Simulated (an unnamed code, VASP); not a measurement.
## Cross-check of Al2O3 (partly crystallised Al2O3 at 2000 K) between VASP and the unnamed code

Aim: how closely do two programs agree when they are given the same cell, functional and k mesh? The cell is taken from a series of runs on this material, whose earlier steps may have relaxed, scaled, displaced or heated it; both programs get it as it stands.

Method: plane waves, with VASP 6.6.1 beside it; RPBE, in the unnamed code.

## 1. The starting structure

The cell holds 150 atoms: 60 Al and 90 O. Its edges and angles: a = 11.618 Å, b = 11.236 Å, c = 11.329 Å, α = 85.5°, β = 90.7°, γ = 88.7°. As first built, before any earlier steps moved the atoms or strained the cell (in the runner's words): 150 atoms (60 Al, 90 O) placed at random at 3 g/cm^3, melted at 5000 K for 10 ps at fixed volume with the Morse and Coulomb pair potential with partial charges (Pedone, Malavasi, Menziani, Cormack and Segre, J. Phys. Chem. B 110, 11780 (2006)). Snapshot at the end of a hold of 10 ps at 2000 K and zero pressure.

## 2. VASP: single point, RPBE

With cell and atoms fixed, the geometry can't cause a difference; cores, projectors, grids and the points listed under the comparison can.

Lines of VASP's logs that name or quote its potential files are left out.

INCAR

```
SYSTEM = Al2O3
PREC = Accurate
ENCUT = 600
EDIFF = 1E-06
NELM = 120
ISMEAR = -1
SIGMA = 0.172
LREAL = Auto
ALGO = Normal
GGA = RP
NBANDS = 465
LORBIT = 11
LWAVE = .FALSE.
LCHARG = .FALSE.
ISIF = 2
LASPH = .TRUE.
GGA_COMPAT = .FALSE.
EFERMI = MIDGAP
```

POSCAR

```
Al2O3
1.0
   11.6170000000      0.1344600000     -0.0770800000
    0.1344600000     11.2266500000      0.4406000000
   -0.0770800000      0.4406000000     11.3198900000
Al O
60 90
Direct
    0.3099100000      0.9394500000      0.7155500000
    0.3050900000      0.9820000000      0.1885500000
    0.2984200000      0.6518100000      0.3907700000
    0.8138700000      0.9583300000      0.7255100000
    0.8130600000      0.9459000000      0.2328900000
    0.2306100000      0.4254000000      0.1717800000
    0.5817300000      0.2899400000      0.6948500000
    0.8281700000      0.2190100000      0.8281200000
    0.3452300000      0.2179700000      0.5793700000
    0.1800900000      0.7937900000      0.2305500000
    0.4901500000      0.7858800000      0.3902600000
    0.9647700000      0.7812900000      0.8830000000
    0.4579000000      0.7701200000      0.6216100000
    0.5235100000      0.0281500000      0.2471800000
    0.0748400000      0.2526300000      0.1864000000
    0.3317300000      0.5990900000      0.9414600000
    0.9776500000      0.7477900000      0.6369300000
    0.7087000000      0.8525400000      0.9894600000
    0.2788100000      0.6380200000      0.6643600000
    0.7100800000      0.4926000000      0.2664000000
    0.4354400000      0.4781700000      0.5426300000
    0.6781200000      0.7797200000      0.6431700000
    0.3458700000      0.2384600000      0.0591800000
    0.7182500000      0.7212800000      0.2739200000
    0.8250000000      0.2305900000      0.5669800000
    0.3204900000      0.3773500000      0.8021800000
    0.1940500000      0.8357400000      0.9649800000
    0.9694700000      0.4805000000      0.2764100000
    0.0718400000      0.2811700000      0.6902400000
    0.4408700000      0.4974100000      0.2671600000
[... 114 atom lines left out ...]
    0.9505800000      0.6442900000      0.5219500000
    0.1200500000      0.7081800000      0.9045800000
    0.3887700000      0.3522800000      0.1901500000
    0.8286300000      0.4257200000      0.5407800000
    0.6931600000      0.6084000000      0.6554600000
    0.0530100000      0.4509900000      0.4161900000
```

KPOINTS

```
Automatic mesh
0
Gamma
1 1 1
0 0 0
```

Potentials, in the order of the species: Al and O (PBE family, release 64).

Command:

```
$ export OMP_NUM_THREADS=3
$ mpirun -np 1 vasp_gam
```

Numbers of over 12 decimals in the logs are rounded to 6 here.

What it wrote:

```text
[banner, memory and clock lines left out]
running    1 mpi-ranks, on    1 nodes
[...]
Offloading initialized ...    1 GPUs detected
[...]
|                                                                             |
|               ----> ADVICE to this user running VASP <----                  |
|                                                                             |
|     You enforced a specific xc type in the INCAR file but a different       |
|     [... a line on the potential file left out ...]
|     I HOPE YOU KNOW WHAT YOU ARE DOING!                                     |
|                                                                             |

 LDA part: xc-table for (Slater+PW92), standard interpolation
 POSCAR, INCAR and KPOINTS ok, starting setup
[...]
entering main loop
       N       E                     dE             d eps       ncg     rms          rms(c)
DAV:   1     0.656515531771E+04    0.65652E+04   -0.46442E+05   946   0.174E+03
DAV:   2    -0.639436206325E+03   -0.72046E+04   -0.69526E+04  1139   0.385E+02
DAV:   3    -0.117410111761E+04   -0.53466E+03   -0.53080E+03  1108   0.108E+02
DAV:   4    -0.118335739504E+04   -0.92563E+01   -0.92220E+01  1100   0.157E+01
[...]
DAV:  17    -0.105056985699E+04    0.44889E-05   -0.37390E-05  1108   0.152E-02    0.983E-03
DAV:  18    -0.105056985749E+04   -0.49995E-06   -0.16023E-05  1084   0.698E-03    0.542E-03
DAV:  19    -0.105056985664E+04    0.85240E-06   -0.32094E-06   868   0.410E-03
   1 F= -.10505699E+04 E0= -.10505696E+04  d E =-.422985E-03
```

OUTCAR, selected parts (step 2):

```text
  FREE ENERGIE OF THE ION-ELECTRON SYSTEM (eV)
  ---------------------------------------------------
  free  energy   TOTEN  =     -1050.5698566367 eV

  energy  without entropy=    -1050.5694336513  energy(sigma->0) =    -1050.56964514
```

The run ends at a pressure of -0.79 GPa, with forces up to 0.048 eV/Å.

## 3. The unnamed code: single point, RPBE

The unnamed code runs on its PAW soft_1 files.

The same cell, functional, mesh and smearing now go to the unnamed code, which takes its cutoff from its data sets.

input.yaml

```yaml
crystal:
  lattice:
    - [11.617, 0.13446, -0.07708]
    - [0.13446, 11.22665, 0.4406]
    - [-0.07708, 0.4406, 11.31989]
  atoms:
    - { symbol: Al, position: [0.30991, 0.93945, 0.71555] }
    - { symbol: Al, position: [0.30509, 0.982, 0.18855] }
    - { symbol: Al, position: [0.29842, 0.65181, 0.39077] }
    - { symbol: Al, position: [0.81387, 0.95833, 0.72551] }
    - { symbol: Al, position: [0.81306, 0.9459, 0.23289] }
    - { symbol: Al, position: [0.23061, 0.4254, 0.17178] }
    - { symbol: Al, position: [0.58173, 0.28994, 0.69485] }
    - { symbol: Al, position: [0.82817, 0.21901, 0.82812] }
    - { symbol: Al, position: [0.34523, 0.21797, 0.57937] }
    - { symbol: Al, position: [0.18009, 0.79379, 0.23055] }
    - { symbol: Al, position: [0.49015, 0.78588, 0.39026] }
    - { symbol: Al, position: [0.96477, 0.78129, 0.883] }
    - { symbol: Al, position: [0.4579, 0.77012, 0.62161] }
    - { symbol: Al, position: [0.52351, 0.02815, 0.24718] }
    - { symbol: Al, position: [0.07484, 0.25263, 0.1864] }
    - { symbol: Al, position: [0.33173, 0.59909, 0.94146] }
    - { symbol: Al, position: [0.97765, 0.74779, 0.63693] }
    - { symbol: Al, position: [0.7087, 0.85254, 0.98946] }
    - { symbol: Al, position: [0.27881, 0.63802, 0.66436] }
    - { symbol: Al, position: [0.71008, 0.4926, 0.2664] }
    - { symbol: Al, position: [0.43544, 0.47817, 0.54263] }
    - { symbol: Al, position: [0.67812, 0.77972, 0.64317] }
    - { symbol: Al, position: [0.34587, 0.23846, 0.05918] }
    - { symbol: Al, position: [0.71825, 0.72128, 0.27392] }
    - { symbol: Al, position: [0.825, 0.23059, 0.56698] }
    - { symbol: Al, position: [0.32049, 0.37735, 0.80218] }
    - { symbol: Al, position: [0.19405, 0.83574, 0.96498] }
    - { symbol: Al, position: [0.96947, 0.4805, 0.27641] }
    - { symbol: Al, position: [0.07184, 0.28117, 0.69024] }
    - { symbol: Al, position: [0.44087, 0.49741, 0.26716] }
[... 114 atom lines left out ...]
    - { symbol: O, position: [0.95058, 0.64429, 0.52195] }
    - { symbol: O, position: [0.12005, 0.70818, 0.90458] }
    - { symbol: O, position: [0.38877, 0.35228, 0.19015] }
    - { symbol: O, position: [0.82863, 0.42572, 0.54078] }
    - { symbol: O, position: [0.69316, 0.6084, 0.65546] }
    - { symbol: O, position: [0.05301, 0.45099, 0.41619] }
kpoints:
  mp_grid: { grid: [1, 1, 1] }
hamiltonian:
  xc: rpbe
  pseudopotentials: { kind: paw, paw: { folder: soft_1 } }
scf:
  occupations: { method: fermi_dirac, width: 0.172 }
output:
  forces: true
  stress: true
  populations: true
  dos:
    method: { smearing: { sigma: 0.08 } }
    de: 0.1
    projected: { site_lists: { Al: [Al], O: [O] } }
  eigenvalues: true
  write_density: true
  write_potential: true
  volumetric_format: npy
  elf: true
```

Command:

```
$ dft run input.yaml --threads 4 --pin off --max-ram 8192MiB --backend cpu --events-out ev --progress --plain --runs-dir out
```

What it wrote:

```text
band count auto-derived: 523 (N_el = 720.0; filled up to band 360; 510 by the electrons, moments and atoms)
Engine: dft, aarch64-unknown-linux-gnu
Pseudopotentials: kind: paw
Pseudopotential: Al, paw, valence charge 3, recommended cutoff 420 eV (normal), soft_1/Al.paw
Pseudopotential: O, paw, valence charge 6, recommended cutoff 420 eV (normal), soft_1/O.paw
Functional definition: RPBE
  parameter kappa = 0.804
  parameter beta = 0.066725
  exchange = rpbe_x(kappa = kappa, mu = beta*pi^2/3)
  correlation = pbe_c(beta = beta)
Crystal: 150 atoms, lattice volume = 1473.804 Å³
Basis set: ecut = 420 eV, 28831 PW (Γ), exchange–correlation on 160×160×160 points (8 copies of the dense FFT grid, shifted against one another)
Bands: 523, of which v1, the nominal top of the filled ones, is band 360 counted from 1 (359 counted from 0)
Symmetry: 1 space group operations
Space group: P1 (ITA 1), of the structure as read, at distance tolerance 1.1e-4 Å
k-points: 1
Non-local potential: Al, projectors of the file, l = 0: 2, l = 1: 2, l = 2: 1
Non-local potential: O, projectors of the file, l = 0: 2, l = 1: 2, l = 2: 1
PAW form: soft (Blöchl's): semilocal exchange-correlation on the pseudo side does not see the compensation charge
PAW frozen core: Al, regenerated for the run's functional, and the local potential with it (the file was generated under x = pbe(κ = 0.804, μ = 0.219515), c = pbe(β = 0.066725))
PAW frozen core: O, regenerated for the run's functional, and the local potential with it (the file was generated under x = pbe(κ = 0.804, μ = 0.219515), c = pbe(β = 0.066725))
PAW one-centre angular grid: Al, 110 points (default); XC on 64 Gauss nodes
PAW one-centre angular grid: O, 110 points (default); XC on 64 Gauss nodes
Initial density: superposition of atomic densities (chi_scale 0.1, normalization cell, long waves kept (reshape's long-wave potential 0.07 eV rms))
Initial wavefunctions: pseudopotential atomic-orbital guess
Functional: x = rpbe, c = pbe(β = 0.066725)
SCF iter   1: F=—  HF=-83913.632285 eV  |F-HF|=—  |Δ(HF+E_count)|=         —  Δρ=1.27e-1  dr2=2.39e2  ethr=3.10e-3  ⟨swp⟩=5.0  Hψ=2060  notcnv=0  defer=90
preconditioner: auto → Resta (q_TF=auto, 2.421 Å⁻¹)  ε∞=3.2  [insulator: Δε(μ)=5.457 eV  Ē_g=17.471 eV  σ=0.172 eV  W_gap=1.00  n_scr=358 (ndim 8)  ℏωp=26.0 eV  f_vac=0.002  D(μ)=0.00/eV (n_scr^D=0)  ε∞_Penn≈3.2]
SCF iter   2: F=—  HF=-83860.582772 eV  |F-HF|=—  |Δ(HF+E_count)|=    5.30e1  Δρ=4.66e-2  dr2=3.56e1  ethr=3.10e-3  ⟨swp⟩=3.0  Hψ=988  notcnv=0  defer=148
SCF iter   3: F=—  HF=-83853.932213 eV  |F-HF|=—  |Δ(HF+E_count)|=    6.65e0  Δρ=1.53e-2  dr2=2.69e0  ethr=3.10e-3  ⟨swp⟩=4.0  Hψ=971  notcnv=0  defer=147
SCF iter   4: F=—  HF=-83854.246419 eV  |F-HF|=—  |Δ(HF+E_count)|=   3.14e-1  Δρ=1.47e-3  dr2=3.36e-2  ethr=3.73e-4  ⟨swp⟩=4.0  Hψ=994  notcnv=0  defer=139
SCF iter   5: F=—  HF=-83854.305230 eV  |F-HF|=—  |Δ(HF+E_count)|=   5.88e-2  Δρ=5.26e-4  dr2=4.42e-3  ethr=4.67e-6  ⟨swp⟩=2.0  Hψ=745  notcnv=0  defer=139
SCF iter   6: F=—  HF=-83854.311790 eV  |F-HF|=—  |Δ(HF+E_count)|=   6.56e-3  Δρ=1.71e-4  dr2=4.98e-4  ethr=6.14e-7  ⟨swp⟩=2.0  Hψ=742  notcnv=0  defer=139
SCF iter   7: F=—  HF=-83854.312516 eV  |F-HF|=—  |Δ(HF+E_count)|=   7.26e-4  Δρ=4.25e-5  dr2=2.73e-5  ethr=6.92e-8  ⟨swp⟩=3.0  Hψ=743  notcnv=0  defer=139
SCF iter   8: F=—  HF=-83854.309124 eV  |F-HF|=—  |Δ(HF+E_count)|=   3.39e-3  Δρ=1.89e-5  dr2=4.02e-6  ethr=3.79e-9  ⟨swp⟩=3.0  Hψ=1084  notcnv=0  defer=139
SCF iter   9: F=—  HF=-83854.309128 eV  |F-HF|=—  |Δ(HF+E_count)|=   4.35e-6  Δρ=5.21e-6  dr2=3.87e-7  ethr=5.59e-10  ⟨swp⟩=2.0  Hψ=742  notcnv=0  defer=139
SCF iter  10: F=-83854.309128 eV  HF=-83854.309128 eV  |F-HF|=1.05e-8  |Δ(HF+E_count)|=   4.52e-7  Δρ=1.55e-6  dr2=2.51e-8  ethr=1.39e-11  ⟨swp⟩=26.0  Hψ=5317  notcnv=0
SCF 1 converged in 10 iterations: F = -83854.309128 eV  dr2 = 2.51e-8
  greatest PAW one-centre occupation: 0.865 electrons in one spin orbital (limit 2), on the O atom at site 106 (counted from 0), in its partial waves of l = 0
SCF converged after 10 iterations
Free energy (F): -83854.309128 eV
Harris-Foulkes:  -83854.309128 eV  (|F-HF|=1.05e-8)
Internal energy: -83854.308727 eV  (E = F + TS)
E sigma→0 (E₀):  -83854.308928 eV
Entropy (-TS):   -0.000402 eV (-0.003 meV/atom)
Fermi energy:    9.035028 eV
--- Per-component energies (eV) ---
  E_band       = -67.687034
  E_kinetic    = 16967.421956
  E_local      = -33876.617199  (includes V_loc(G=0)·N_el)
  E_nonlocal   = 5149.758462
  E_hartree    = 12964.342952
  E_xc         = -8864.304920
  E_vxc        = -10149.158887  (∫ρ·V_xc dr)
  E_paw        = -43132.891129  (= ΣΔE_a)
  E_vpaw       = -4087.854641  (= ΣTr[D̂ρ^β])
  E_aug_tail   = 0.069822  (compensation charges beyond the density's cutoff)
  E_ewald      = -33059.171875
  E_core_change = -2.916797  (= ΣΔE_core)
[...]
atom 150  O      0.00094642    -0.00123884     0.00237868
  max |Σ_I F_I| component: 7.43e-5 eV/Å
--- Stress (GPa, compression-positive) ---
        0.005286       0.006243       0.003962
        0.006247       0.001780       0.020896
        0.003954       0.020897       0.001288
  P = ⅓ Tr σ = 0.0028 GPa (0.028 kbar)
--- Band table (eV) ---
  k-point 0: bands = [... 356 lower, 6.5033, 6.6204, 6.7641, 7.3234, 10.7300, 12.3469, 12.4872, 12.6429, ... 159 higher]
--- Löwdin populations: 150 sites ---
  site symbol       q [e]
     0     Al      1.7128
     1     Al      1.6569
     2     Al      1.7330
     3     Al      1.7113
     4     Al      1.7267
     5     Al      1.7116
     6     Al      1.7204
     7     Al      1.6074
     8     Al      1.7182
     9     Al      1.7086
    10     Al      1.6710
    11     Al      1.7496
    12     Al      1.7422
    13     Al      1.6478
    14     Al      1.7060
    15     Al      1.6309
    16     Al      1.7030
    17     Al      1.6070
    18     Al      1.6752
    19     Al      1.6533
    20     Al      1.7448
    21     Al      1.6458
    22     Al      1.7088
    23     Al      1.6746
[...]
142      O      6.8387
   143      O      6.8349
   144      O      6.8348
   145      O      6.8032
   146      O      6.7717
   147      O      6.8547
   148      O      6.8373
   149      O      6.8089
  spilling = 0.007928 (of n_electrons = 720.000000)
```

The job ended after 35 s (4 threads of Arm Neoverse V2, shared host; peak memory 2.2 GiB).

## 4. Differences

Known differences besides the potentials themselves: the cutoff is 420 eV in the unnamed code and 600 eV in VASP (PREC = Accurate, projectors in real space); the unnamed code makes its cores anew for this functional, VASP keeps those of its PBE data sets. Total energies have different zeros and are not compared.

Compared:

| quantity | unnamed code | VASP | difference |
| --- | --- | --- | --- |
| pressure (GPa) | 0.00 | -0.79 | +0.79 |
| gap on the k mesh (eV) | 3.407 | 3.386 | +0.020 |

The largest component of a force difference here is 39 meV/Å. A gap on the mesh is an upper bound, since the band edges may lie between its points.

## 5. Summary of results

```json
{
  "difference in gap on the k mesh (single point, RPBE)": "0.020 eV",
  "r.m.s. force difference (single point, RPBE)": "11 meV/Å",
  "difference in pressure (single point, RPBE)": "0.79 GPa"
}
```

In words: The r.m.s. force difference is 11 meV/Å (single point, RPBE), within the 12 meV/Å picked in this series as the mark of a large difference. Such differences can come from data sets, numerical settings and the points named under the comparisons, not from the functional's error against experiment.

[Lines on the potential files, build, host, timing and source positions are cut from VASP's logs without a mark.]

[Logs are printed without paths, hosts, clocks, repeated set-up lines and the standing remarks that a program may print on its own settings, such as how far it seeks lower states.]

[Hosts, paths, dates, database ids (printed as entryN), source tags and the programs' standing remarks are cut or masked in the printed files.]

[VASP runs that did not converge can be left out without a line of their own.]
